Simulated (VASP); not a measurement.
# Ta2O5 (P2/m) in VASP: a series of runs, part 2 of 2

VASP 6.6.1. The steps go on from the part before.

## Step 4: Single point, PBEsol (strain +0.1125 x Voigt [0, 0, 0, 0, 1, 0])

Contents of INCAR:

```
  PREC = Accurate
  ENCUT = 520
  EDIFF = 1E-7
  ISMEAR = 0
  SIGMA = 0.03
  LREAL = False
  LASPH = True
  NELM = 100
  ALGO = Normal
  ISIF = 2
  LWAVE = False
  LCHARG = False
  GGA = PS
  NBANDS = 35
```

Contents of KPOINTS:

```
regular mesh
0
Gamma
  10 10 6
```

Contents of POSCAR:

```
Ta2O5
1.0
    3.6699850995      0.0000000000      0.2064366618
    0.0000000000      3.8590866788      0.0000000000
    0.3618833850      0.0000000000      6.4334824007
Ta O
2 5
Direct
    0.5000000000      0.0000000000      0.5000000000
    0.0000000000      0.0000000000      0.0000000000
    0.5000000000      0.5000000000      0.5000000000
    0.0000000000      0.0000000000      0.6792500371
    0.0000000000      0.5000000000      0.0000000000
    0.5000000000      0.0000000000      0.0000000000
    0.0000000000      0.0000000000      0.3207499629
```

Potentials or basis: VASP PAW PBE potentials, release 64 (Ta_pv, O).

Command:

```
cat potpaw_PBE.64/Ta_pv/POTCAR potpaw_PBE.64/O/POTCAR > POTCAR
mpirun -np 1 vasp_std > vasp.out
```

OUTCAR:

```text
PREC = Accurate
   ENCUT = 520
   EDIFF = 1E-7
   ISMEAR = 0
   LREAL = False
   LASPH = True
   NELM = 100
   ISIF = 2
   GGA = PS

 ion  position               nearest neighbor table
   1  0.500  0.000  0.500-   3 1.93   3 1.93   7 2.06   4 2.06   4 2.28   7 2.28   2 3.53   2 3.53

   2  0.000  0.000  0.000-   6 1.84   6 1.84   5 1.93   5 1.93   4 2.07   7 2.07   1 3.53   1 3.53

   3  0.500  0.500  0.500-   1 1.93   1 1.93
   4  0.000  0.000  0.679-   1 2.06   2 2.07   1 2.28
   5  0.000  0.500  0.000-   2 1.93   2 1.93
   6  0.500  0.000  0.000-   2 1.84   2 1.84
   7  0.000  0.000  0.321-   1 2.06   2 2.07   1 2.28

  LATTYP: Found a simple monoclinic cell.
 ALAT       =     3.6757865452
 B/A-ratio  =     1.0498669146
 C/A-ratio  =     1.7529995971
 COS(beta)  =    -0.1121451657

  Lattice vectors:

 A1 = (   3.6699850995,   0.0000000000,   0.2064366618)
 A2 = (   0.0000000000,  -3.8590866788,   0.0000000000)
 A3 = (  -0.3618833850,   0.0000000000,  -6.4334824007)

Analysis of symmetry for initial positions (statically):
=====================================================================
 Subroutine PRICEL returns:
[... 188 lines left out ...]
 k-point     1 :       0.0000    0.0000    0.0000
  band No.  band energies     occupation
      1     -34.2746      2.00000
      2     -33.9698      2.00000
      3     -33.8761      2.00000
      4     -32.2109      2.00000
      5     -32.0684      2.00000
      6     -31.8404      2.00000
[... 901 lines left out ...]
     34      10.3164      0.00000
     35      10.5863      0.00000

 [... further k-points ...]

------------------------ aborting loop because EDIFF is reached ----------------------------------------

  FORCE on cell =-STRESS in cart. coord.  units (eV):
  Direction    XX          YY          ZZ          XY          YZ          ZX
  --------------------------------------------------------------------------------------
  -------------------------------------------------------------------------------------
  Total        2.0662144      0.8489755      1.0802729      0.0000000      0.0000000     -4.1144372
  in kB       36.4474656     14.9756995     19.0557234      0.0000000      0.0000000    -72.5775632
  external PRESSURE =      23.4929628 kB  Pullay stress =       0.0000000 kB

 VOLUME and BASIS-vectors are now :
 -----------------------------------------------------------------------------
  energy-cutoff  :      520.00
  volume of cell :       90.83
      direct lattice vectors                 reciprocal lattice vectors
     3.669985099  0.000000000  0.206436662     0.273345553  0.000000000 -0.015375687
     0.000000000  3.859086679  0.000000000     0.000000000  0.259128670  0.000000000
     0.361883385  0.000000000  6.433482401    -0.008771073  0.000000000  0.155930186

 POSITION                                       TOTAL-FORCE (eV/Angst)
 -----------------------------------------------------------------------------------
      2.01593      0.00000      3.31996         0.000000      0.000000      0.000000
      0.00000      0.00000      0.00000         0.000000      0.000000      0.000000
      2.01593      1.92954      3.31996        -0.000000      0.000000      0.000000
      0.24581      0.00000      4.36994         0.384500      0.000000      0.080125
      0.00000      1.92954      0.00000         0.000000      0.000000      0.000000
      1.83499      0.00000      0.10322         0.000000      0.000000      0.000000
      0.11607      0.00000      2.06354        -0.384500     -0.000000     -0.080125
 -----------------------------------------------------------------------------------
    total drift:                                0.000000      0.000000      0.000000

  FREE ENERGIE OF THE ION-ELECTRON SYSTEM (eV)
  ---------------------------------------------------
  free  energy   TOTEN  =       -68.6483157250 eV

  energy  without entropy=      -68.6483123664  energy(sigma->0) =      -68.64831405
```

OSZICAR:

```text
N       E                     dE             d eps       ncg     rms          rms(c)
DAV:   1     0.458040917738E+03    0.45804E+03   -0.29001E+04 13440   0.148E+03
DAV:   2    -0.515070307139E+02   -0.50955E+03   -0.49365E+03 16458   0.416E+02
DAV:   3    -0.831832013648E+02   -0.31676E+02   -0.31497E+02 15958   0.106E+02
DAV:   4    -0.835802541855E+02   -0.39705E+00   -0.39643E+00 16246   0.130E+01
DAV:   5    -0.835854001660E+02   -0.51460E-02   -0.51449E-02 15946   0.143E+00    0.490E+01
DAV:   6    -0.693199644658E+02    0.14265E+02   -0.61414E+01 15329   0.490E+01    0.186E+01
DAV:   7    -0.688352205207E+02    0.48474E+00   -0.39584E+00 15903   0.121E+01    0.122E+01
DAV:   8    -0.686806519561E+02    0.15457E+00   -0.66998E-01 15539   0.615E+00    0.199E+00
DAV:   9    -0.686512568654E+02    0.29395E-01   -0.80084E-02 15047   0.195E+00    0.650E-01
DAV:  10    -0.686480838129E+02    0.31731E-02   -0.13343E-02 15762   0.732E-01    0.309E-01
DAV:  11    -0.686482822193E+02   -0.19841E-03   -0.14354E-03 16303   0.251E-01    0.102E-01
DAV:  12    -0.686483000241E+02   -0.17805E-04   -0.15008E-04 17530   0.966E-02    0.591E-02
DAV:  13    -0.686483146714E+02   -0.14647E-04   -0.45962E-05 14550   0.423E-02    0.122E-02
DAV:  14    -0.686483155175E+02   -0.84606E-06   -0.65028E-06 15815   0.188E-02    0.394E-03
DAV:  15    -0.686483156817E+02   -0.16416E-06   -0.10379E-06 15754   0.665E-03    0.227E-03
DAV:  16    -0.686483157250E+02   -0.43294E-07   -0.27031E-07 12371   0.320E-03
   1 F= -.68648316E+02 E0= -.68648314E+02  d E =-.335859E-05
```

stdout:

```text
POSCAR found type information on POSCAR TaO
 POSCAR found :  2 types and       7 ions
 scaLAPACK will be used
 -----------------------------------------------------------------------------
|                                                                             |
|                                                                             |
|     You enforced a specific xc type in the INCAR file but a different       |
|     I HOPE YOU KNOW WHAT YOU ARE DOING!                                     |
|                                                                             |
 -----------------------------------------------------------------------------

 LDA part: xc-table for (Slater+PW92), standard interpolation
 POSCAR, INCAR and KPOINTS ok, starting setup
 FFT: planning ... GRIDC
 FFT: planning ... GRID_SOFT
 FFT: planning ... GRID
 WAVECAR not read
 entering main loop
```

It took 5.5 min on 1 thread of Intel Xeon 6975P-C (Granite Rapids), shared host; peak memory 0.54 GiB.

What came out:

* Free energy: -68.6483 eV
* Pressure: 2.3 GPa
* Largest force: 0.393 eV/Å
* Band gap on the k mesh: 0.11 eV (least direct gap 0.64 eV)

Forces in eV/Å, atoms in the order of the input:
```
Ta   0.000  0.000  0.000
Ta   0.000  0.000  0.000
O    0.000  0.000  0.000
O    0.385  0.000  0.080
O    0.000  0.000  0.000
O    0.000  0.000  0.000
O   -0.385  0.000 -0.080
```

Caveat: the cell differs from its parent crystal (strain +0.1125 x Voigt [0, 0, 0, 0, 1, 0]); the PAW data sets were made with another functional, which shifts forces and pressure a little; spin-orbit coupling is left out, which moves the levels of the heavy elements. A k mesh can miss the band edges.

## Step 5: Single point, PBEsol (strain +0.0937 x Voigt [0, 0, 0, 0, 1, 0])

Contents of INCAR:

```
SYSTEM = Ta2O5
ALGO = Normal
EDIFF = 1E-6
ENCUT = 520
GGA = PS
ISIF = 2
ISMEAR = 0
LASPH = .True.
LCHARG = .False.
LREAL = .False.
LWAVE = .False.
NBANDS = 35
NELM = 60
PREC = Accurate
SIGMA = 0.03
```

Contents of KPOINTS:

```
k-points
0
Gamma
  10 10 6
  0 0 0
```

POSCAR, as its differences from that of step 4:

```diff
@@ -2,5 +2,5 @@
 1.0
-    3.6699850995      0.0000000000      0.2064366618
+    3.6699850995      0.0000000000      0.1719388019
     0.0000000000      3.8590866788      0.0000000000
-    0.3618833850      0.0000000000      6.4334824007
+    0.3014086505      0.0000000000      6.4334824007
 Ta O
```

Command:

```
cat potpaw_PBE.64/Ta_pv/POTCAR potpaw_PBE.64/O/POTCAR > POTCAR
mpirun -np 1 vasp_std > vasp.out
```

It took 4.7 min on 1 thread of Intel Xeon 6975P-C (Granite Rapids), shared host; peak memory 0.54 GiB.

The run converged. Its results:

- Free energy: -68.7202 eV
- Pressure: 1.9 GPa
- Largest force: 0.358 eV/Å
- Band gap on the k mesh: 0.18 eV (least direct gap 0.59 eV)

Forces in eV/Å, atoms in the order of the input:
```
Ta   0.000  0.000  0.000
Ta   0.000  0.000  0.000
O    0.000  0.000  0.000
O    0.354  0.000  0.052
O    0.000  0.000  0.000
O    0.000  0.000  0.000
O   -0.354  0.000 -0.052
```

Stress tensor (GPa, compression positive):
```
 2.86  0.00 -5.92
 0.00  1.41  0.00
-5.92  0.00  1.37
```

Levels at points of the mesh, in eV from the valence-band top:
```
           k point  band 22  band 23  band 24  band 25  band 26  band 27  band 28  band 29  band 30  band 31
(0.00, 0.00, 0.00)    -1.96    -1.60    -1.04    -0.88    -0.73     0.18     0.82     1.35     2.22     2.24
(0.50, 0.00, 0.00)    -2.57    -2.02    -1.70    -1.32    -1.31     0.31     0.53     2.49     3.22     3.24
(0.00, 0.50, 0.00)    -2.73    -2.48    -1.70    -1.36    -0.89     0.43     2.30     3.87     4.11     5.17
(0.50, 0.50, 0.00)    -2.52    -2.21    -1.56    -1.06     0.00     0.59     3.31     3.57     4.49     5.83
(0.00, 0.00, 0.50)    -2.28    -2.02    -1.44    -0.91    -0.73     0.83     1.06     1.69     2.22     2.50
(0.50, 0.00, 0.50)    -2.50    -2.22    -1.62    -1.33    -1.14     0.34     0.87     1.56     2.94     3.86
(0.00, 0.50, 0.50)    -2.74    -2.61    -1.69    -1.62    -1.58     1.26     2.55     3.88     4.12     5.42
(0.50, 0.50, 0.50)    -3.50    -3.31    -2.40    -0.95     0.00     0.96     3.08     3.59     4.42     5.83
```

Caveat: the cell differs from its parent crystal (strain +0.0937 x Voigt [0, 0, 0, 0, 1, 0]); the PAW data sets were made with another functional, which shifts forces and pressure a little; spin-orbit coupling is left out, which moves the levels of the heavy elements.

## Step 6: Summary

| cell | gap on the mesh (eV) | pressure (GPa) | largest force (eV/Å) |
| --- | --- | --- | --- |
| a = 3.680, b = 3.859, c = 6.452 Å, angles 90.0, 98.6, 90.0°, 7 atoms | none | 3.5 | 0.41 |
| a = 3.678, b = 3.859, c = 6.447 Å, angles 90.0, 82.5, 90.0°, 7 atoms | 0.04 | 2.9 | 0.41 |
| a = 3.676, b = 3.859, c = 6.444 Å, angles 90.0, 83.6, 90.0°, 7 atoms | 0.11 | 2.3 | 0.39 |
| a = 3.674, b = 3.859, c = 6.441 Å, angles 90.0, 84.6, 90.0°, 7 atoms | 0.18 | 1.9 | 0.36 |

Alike in all rows: task single point; level PBEsol; potentials or basis VASP PAW PBE potentials, release 64 (Ta_pv, O); no spin polarisation; k mesh 10 × 10 × 6; cutoff (eV) 520; smearing gaussian 0.03 eV.

Caveats: the PAW data sets were made with another functional, which shifts forces and pressure a little; spin-orbit coupling is left out, which moves the levels of the heavy elements; the cell stands under pressure (at least some runs).

Absolute energies hang on the potentials; compare differences alone.
